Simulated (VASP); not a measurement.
# LiAg3 (Pm-3m) in VASP: relaxation of cell and atoms with r2SCAN

Aim: the relaxation of cell and atoms of LiAg3 with r2SCAN.

Program: VASP 6.6.1. These are calculated values, not measurements. Logs are shortened: lines on timing, memory, paths and dates and some standing lists are left out, and cuts for length are marked.

### Step 1. The cell of the first run

Symmetry: Pm-3m, No. 221, cubic system. The conventional cell has a = 4.045 Å, b = 4.045 Å, c = 4.045 Å, α = 90.00°, β = 90.00°, γ = 90.00°. Li (site symmetry m-3m) has 12 Ag at 2.86 Å within 3.8 Å. Within 3.8 Å of Ag (site symmetry 4/mmm) lie 4 Li at 2.86 Å and 8 Ag at 2.86 Å.

### Step 2. Relaxation of cell and atoms, r2SCAN

Input file POSCAR:

```
LiAg3
1.0
    4.0451275400      0.0000000000      0.0000000000
    0.0000000000      4.0451275400      0.0000000000
    0.0000000000      0.0000000000      4.0451275400
Li Ag
1 3
Direct
    0.0000000000      0.0000000000      0.0000000000
    0.0000000000      0.5000000000      0.5000000000
    0.5000000000      0.0000000000      0.5000000000
    0.5000000000      0.5000000000      0.0000000000
```

Input file INCAR.step1:

```
  PREC = Accurate
  ENCUT = 600
  ISMEAR = 0
  SIGMA = 0.1
  LREAL = False
  LASPH = True
  NELM = 60
  GGA = PE
  ALGO = Normal
  EDIFF = 1E-4
  LWAVE = True
  LCHARG = False
```

Input file INCAR.step2:

```
  PREC = Accurate
  ENCUT = 600
  EDIFF = 1E-6
  ISMEAR = 0
  SIGMA = 0.1
  LREAL = False
  LASPH = True
  NELM = 60
  ALGO = Normal
  ISIF = 3
  LWAVE = False
  LCHARG = False
  METAGGA = R2SCAN
  LMIXTAU = True
  IBRION = 2
  NSW = 90
  EDIFFG = -0.02
  ISTART = 1
```

Input file KPOINTS:

```
regular mesh
0
Gamma
  10 10 10
```

Potentials or basis: VASP PAW PBE potentials, release 64 (Li_sv, Ag).

Started as:

```
$ cat potpaw_PBE.64/Li_sv/POTCAR potpaw_PBE.64/Ag/POTCAR > POTCAR
$ cp INCAR.step1 INCAR
$ mpirun -np 1 vasp_std > vasp.out
$ cp INCAR.step2 INCAR
$ mpirun -np 1 vasp_std > vasp.out
```

OUTCAR:

```text
PREC = Accurate
   ENCUT = 600
   EDIFF = 1E-6
   ISMEAR = 0
   LREAL = False
   LASPH = True
   NELM = 60
   ISIF = 3
   METAGGA = R2SCAN
   IBRION = 2
   NSW = 90
   EDIFFG = -0.02
   ISTART = 1

 ion  position               nearest neighbor table
   1  0.000  0.000  0.000-   2 2.86   3 2.86   4 2.86   2 2.86   3 2.86   2 2.86   4 2.86   2 2.86
                             3 2.86   4 2.86   3 2.86   4 2.86
   2  0.000  0.500  0.500-   1 2.86   3 2.86   4 2.86   1 2.86   4 2.86   1 2.86   3 2.86   1 2.86
                             3 2.86   4 2.86   4 2.86   3 2.86
   3  0.500  0.000  0.500-   1 2.86   2 2.86   4 2.86   1 2.86   4 2.86   2 2.86   4 2.86   4 2.86
                             1 2.86   2 2.86   1 2.86   2 2.86
   4  0.500  0.500  0.000-   1 2.86   2 2.86   3 2.86   2 2.86   3 2.86   1 2.86   3 2.86   3 2.86
                             1 2.86   2 2.86   2 2.86   1 2.86

  LATTYP: Found a simple cubic cell.
 ALAT       =     4.0451275400

  Lattice vectors:

 A1 = (   4.0451275400,   0.0000000000,   0.0000000000)
 A2 = (   0.0000000000,   4.0451275400,   0.0000000000)
 A3 = (   0.0000000000,   0.0000000000,   4.0451275400)

Analysis of symmetry for initial positions (statically):
=====================================================================
 Subroutine PRICEL returns:
 Original cell was already a primitive cell.

 Routine SETGRP: Setting up the symmetry group for a
 simple cubic supercell.

 Subroutine GETGRP returns: Found 48 space group operations
 (whereof 48 operations were pure point group operations)
 out of a pool of 48 trial point group operations.

The static configuration has the point symmetry O_h .

Analysis of symmetry for dynamics (positions and initial velocities):
=====================================================================
 Subroutine PRICEL returns:
 Original cell was already a primitive cell.

 Routine SETGRP: Setting up the symmetry group for a
 simple cubic supercell.

 Subroutine GETGRP returns: Found 48 space group operations
 (whereof 48 operations were pure point group operations)
 out of a pool of 48 trial point group operations.

The dynamic configuration has the point symmetry O_h .

 Subroutine INISYM returns: Found 48 space group operations
 (whereof 48 operations are pure point group operations),
 and found     1 'primitive' translations

----------------------------------------------------------------------------------------

                                     Primitive cell

  volume of cell :      66.1907

  direct lattice vectors                    reciprocal lattice vectors
     4.045127540  0.000000000  0.000000000     0.247210994  0.000000000  0.000000000
     0.000000000  4.045127540  0.000000000     0.000000000  0.247210994  0.000000000
     0.000000000  0.000000000  4.045127540     0.000000000  0.000000000  0.247210994

  length of vectors
     4.045127540  4.045127540  4.045127540     0.247210994  0.247210994  0.247210994

  position of ions in fractional coordinates (direct lattice)
     0.000000000  0.000000000  0.000000000
     0.000000000  0.500000000  0.500000000
     0.500000000  0.000000000  0.500000000
     0.500000000  0.500000000  0.000000000

  ion indices of the primitive-cell ions
   primitive index   ion index
                 1           1
                 2           2
                 3           3
                 4           4

----------------------------------------------------------------------------------------

 KPOINTS: regular mesh

Automatic generation of k-mesh.
 Grid dimensions read from file:
 generate k-points for:   10   10   10

 Generating k-lattice:

  Cartesian coordinates                     Fractional coordinates (reciprocal lattice)
     0.024721099  0.000000000  0.000000000     0.100000000  0.000000000  0.000000000
     0.000000000  0.024721099  0.000000000     0.000000000  0.100000000  0.000000000
     0.000000000  0.000000000  0.024721099     0.000000000  0.000000000  0.100000000

  Length of vectors
     0.024721099  0.024721099  0.024721099

  Shift w.r.t. Gamma in fractional coordinates (k-lattice)
     0.000000000  0.000000000  0.000000000

 Subroutine IBZKPT returns following result:
 ===========================================

 Found     56 irreducible k-points:

 Following reciprocal coordinates:
            Coordinates               Weight
  0.000000  0.000000  0.000000      1.000000
  0.100000  0.000000  0.000000      6.000000
  0.200000  0.000000  0.000000      6.000000
  0.300000  0.000000  0.000000      6.000000
  0.400000  0.000000  0.000000      6.000000
  0.500000  0.000000  0.000000      3.000000
[... 16 lines left out ...]
  0.200000  0.100000  0.100000     24.000000
  0.300000  0.100000  0.100000     24.000000
 [... further k-points ...]
   k-points           NKPTS =     56   k-points in BZ     NKDIM =     56   number of bands    NBANDS=     22
   number of dos      NEDOS =    301   number of ions     NIONS =      4
   total plane-waves  NPLWV =  32768
   dimension x,y,z NGX =    32 NGY =   32 NGZ =   32
   dimension x,y,z NGXF=    64 NGYF=   64 NGZF=   64
   ions per type =               1   3
   NGX,Y,Z   is equivalent  to a cutoff of  13.15, 13.15, 13.15 a.u.
   NGXF,Y,Z  is equivalent  to a cutoff of  26.30, 26.30, 26.30 a.u.
 SYSTEM =  unknown system
   PREC   = accura    normal or accurate (medium, high low for compatibility)
   ISTART =      1    job   : 0-new  1-cont  2-samecut
   ICHARG =      0    charge: 1-file 2-atom 10-const
   ISPIN  =      1    spin polarized calculation?
   LNONCOLLINEAR =      F non collinear calculations
   LSORBIT =      F    spin-orbit coupling
   LASPH  =      T    aspherical Exc in radial PAW
   ENCUT  =  600.0 eV  44.10 Ry    6.64 a.u.   8.08  8.08  8.08*2*pi/ulx,y,z
   NELM   =     60;   NELMIN=  2; NELMDL=  0     # of ELM steps
   EDIFF  = 0.1E-05   stopping-criterion for ELM
   LREAL  =      F    real-space projection
   EDIFFG = -.2E-01   stopping-criterion for IOM
   NSW    =     90    number of steps for IOM
   IBRION =      2    ionic relax: 0-MD 1-quasi-New 2-CG
   NFREE  =      1    steps in history (QN), initial steepest desc. (CG)
   ISIF   =      3    stress and relaxation
   ISYM   =      2    0-nonsym 1-usesym 2-fastsym
   POTIM  = 0.5000    time-step for ionic-motion
   TEBEG  =    0.0;   TEEND  =   0.0 temperature during run
   PSTRESS=    0.0 pullay stress
   NELECT =      36.0000    total number of electrons
   NUPDOWN=      -1.0000    fix difference up-down
   EMIN   =  10.00;   EMAX   =-10.00  energy-range for DOS
   EFERMI =   0.00;   METHOD = LEGACY
   ISMEAR =     0;   SIGMA  =   0.10  broadening in eV -4-tet -1-fermi 0-gaus
   EFERMI_NEDOS =   21; number of points for ismear=-14 and -15
   IALGO  =     38    algorithm
   IMIX   =      4    mixing-type and parameters
     AMIX     =   0.40;   BMIX     =  1.00
     AMIX_MAG =   1.60;   BMIX_MAG =  1.00
  volume/ion in A,a.u.               =      16.55       111.67
  Fermi-wavevector in a.u.,A,eV,Ry     =   1.336319  2.525277 24.296579  1.785748
  Thomas-Fermi vector in A             =   2.464955
   LORBIT       =      0    0 simple, 1 ext, 2 COOP (PROOUT), +10 PAW based schemes
   METAGGA = R2SCAN    functional components
   LHFCALC =     F    Hartree Fock is set to
   AEXX    =    0.0000 exact exchange contribution
   IVDW    =     0    specifies the selected vdW correction
   LEPSILON=     F    determine dielectric tensor
   LRPA    =     F    only Hartree local field effects (RPA)
 conjugate gradient relaxation of ions
 non-spin polarized calculation
 Gauss-broadening in eV      SIGMA  =   0.10
  energy-cutoff  :      600.00
  volume of cell :       66.19
 maximum number of plane-waves:      2272
   NGX = 17   NGY = 17   NGZ = 17

 number of electron      35.9999993 magnetization

 Free energy of the ion-electron system (eV)
  ---------------------------------------------------
  ext. energy  EPLUGINS =         0.00000000
  ---------------------------------------------------
  free energy    TOTEN  =       -66.93431977 eV

  energy without entropy =      -66.92772542  energy(sigma->0) =      -66.93102260

 E-fermi :   6.8589     XC(G=0): -11.9384

 val. band max:        6.8561783516   @ k =   0.3000   0.3000   0.1000
 cond. band min:       6.9168719016   @ k =   0.2000   0.1000   0.0000
 fundamental gap:      0.0606935501
 Fermi energy:         6.8589493308

 k-point     1 :       0.0000    0.0000    0.0000
  band No.  band energies     occupation
      1     -40.9275      2.00000
      2      -0.6106      2.00000
      3       0.2409      2.00000
      4       0.5690      2.00000
      5       0.5690      2.00000
      6       0.5690      2.00000
[... 14 lines left out ...]
     21      13.1038      0.00000
     22      13.1038      0.00000

 k-point     2 :       0.1000    0.0000    0.0000
  band No.  band energies     occupation
      1     -40.9274      2.00000
      2      -0.5170      2.00000
      3       0.2981      2.00000
      4       0.5872      2.00000
      5       0.6131      2.00000
      6       0.6131      2.00000
[... 14 lines left out ...]
     21      13.1389      0.00000
     22      13.6988      0.00000

 k-point     3 :       0.2000    0.0000    0.0000
  band No.  band energies     occupation
      1     -40.9273      2.00000
      2      -0.2550      2.00000
      3       0.4513      2.00000
      4       0.6372      2.00000
      5       0.7433      2.00000
      6       0.7433      2.00000
[... 14 lines left out ...]
     21      13.2502      0.00000
     22      14.6813      0.00000
[... 476 lines left out ...]
 k-point    23 :       0.2000    0.1000    0.1000
  band No.  band energies     occupation
      1     -40.9273      2.00000
      2      -0.1065      2.00000
      3       0.5623      2.00000
      4       0.7057      2.00000
      5       0.8054      2.00000
      6       0.8124      2.00000
[... 14 lines left out ...]
     21      14.2963      0.00000
     22      15.1169      0.00000

 k-point    24 :       0.3000    0.1000    0.1000
  band No.  band energies     occupation
      1     -40.9272      2.00000
      2       0.2155      2.00000
      3       0.7110      2.00000
      4       0.8104      2.00000
      5       0.9689      2.00000
      6       0.9938      2.00000
[... 14 lines left out ...]
     21      13.8440      0.00000
     22      14.2779      0.00000

 [... further k-points ...]

------------------------ aborting loop because EDIFF is reached ----------------------------------------

  FORCE on cell =-STRESS in cart. coord.  units (eV):
  Direction    XX          YY          ZZ          XY          YZ          ZX
  --------------------------------------------------------------------------------------
  -------------------------------------------------------------------------------------
  Total       -0.0554145     -0.0554145     -0.0554145     -0.0000000     -0.0000000      0.0000000
  in kB       -1.3413359     -1.3413359     -1.3413359     -0.0000000     -0.0000000      0.0000000
  external PRESSURE =      -1.3413359 kB  Pullay stress =       0.0000000 kB

 VOLUME and BASIS-vectors are now :
 -----------------------------------------------------------------------------
  energy-cutoff  :      600.00
  volume of cell :       66.19
      direct lattice vectors                 reciprocal lattice vectors
     4.045127540  0.000000000  0.000000000     0.247210994  0.000000000  0.000000000
     0.000000000  4.045127540  0.000000000     0.000000000  0.247210994  0.000000000
     0.000000000  0.000000000  4.045127540     0.000000000  0.000000000  0.247210994

 POSITION                                       TOTAL-FORCE (eV/Angst)
 -----------------------------------------------------------------------------------
      0.00000      0.00000      0.00000         0.000000      0.000000      0.000000
      0.00000      2.02256      2.02256         0.000000      0.000000      0.000000
      2.02256      0.00000      2.02256         0.000000      0.000000      0.000000
      2.02256      2.02256      0.00000         0.000000      0.000000      0.000000
 -----------------------------------------------------------------------------------
    total drift:                                0.000000     -0.000000     -0.000000

  FREE ENERGIE OF THE ION-ELECTRON SYSTEM (eV)
  ---------------------------------------------------
  free  energy   TOTEN  =       -66.9343197732 eV

  energy  without entropy=      -66.9277254237  energy(sigma->0) =      -66.93102260

 reached required accuracy - stopping structural energy minimisation
```

Wall time 7.6 min (1 thread of Intel Xeon 8259CL, shared host); peak memory 0.24 GiB.

What came out:

| Quantity | Value |
| --- | --- |
| Free energy | -66.9343 eV |
| Pressure after relaxing | -0.1 GPa |
| Band gap on the k mesh | zero (bands 18 and 19 overlap by 2.29 eV) |

Final structure:
```cif
data_structure
_symmetry_space_group_name_H-M 'P 1'
_symmetry_Int_Tables_number 1
_cell_length_a 4.0451
_cell_length_b 4.0451
_cell_length_c 4.0451
_cell_angle_alpha 90.000
_cell_angle_beta 90.000
_cell_angle_gamma 90.000
_cell_volume 66.19
loop_
_atom_site_label
_atom_site_type_symbol
_atom_site_fract_x
_atom_site_fract_y
_atom_site_fract_z
_atom_site_occupancy
Li1 Li 0.00000 0.00000 0.00000 1
Ag1 Ag 0.00000 0.50000 0.50000 1
Ag2 Ag 0.50000 0.00000 0.50000 1
Ag3 Ag 0.50000 0.50000 0.00000 1
```

Caveat: the cutoff is under 1.25 times the usual one of these potentials, so pressure, stress and relaxed cells hold a basis-set (Pulay) error; the relaxation stopped at its first step, so nothing moved; the PAW data sets were made with another functional, which shifts forces and pressure a little.

The gap in the log of VASP goes by the Fermi energy; the results here count the filled bands.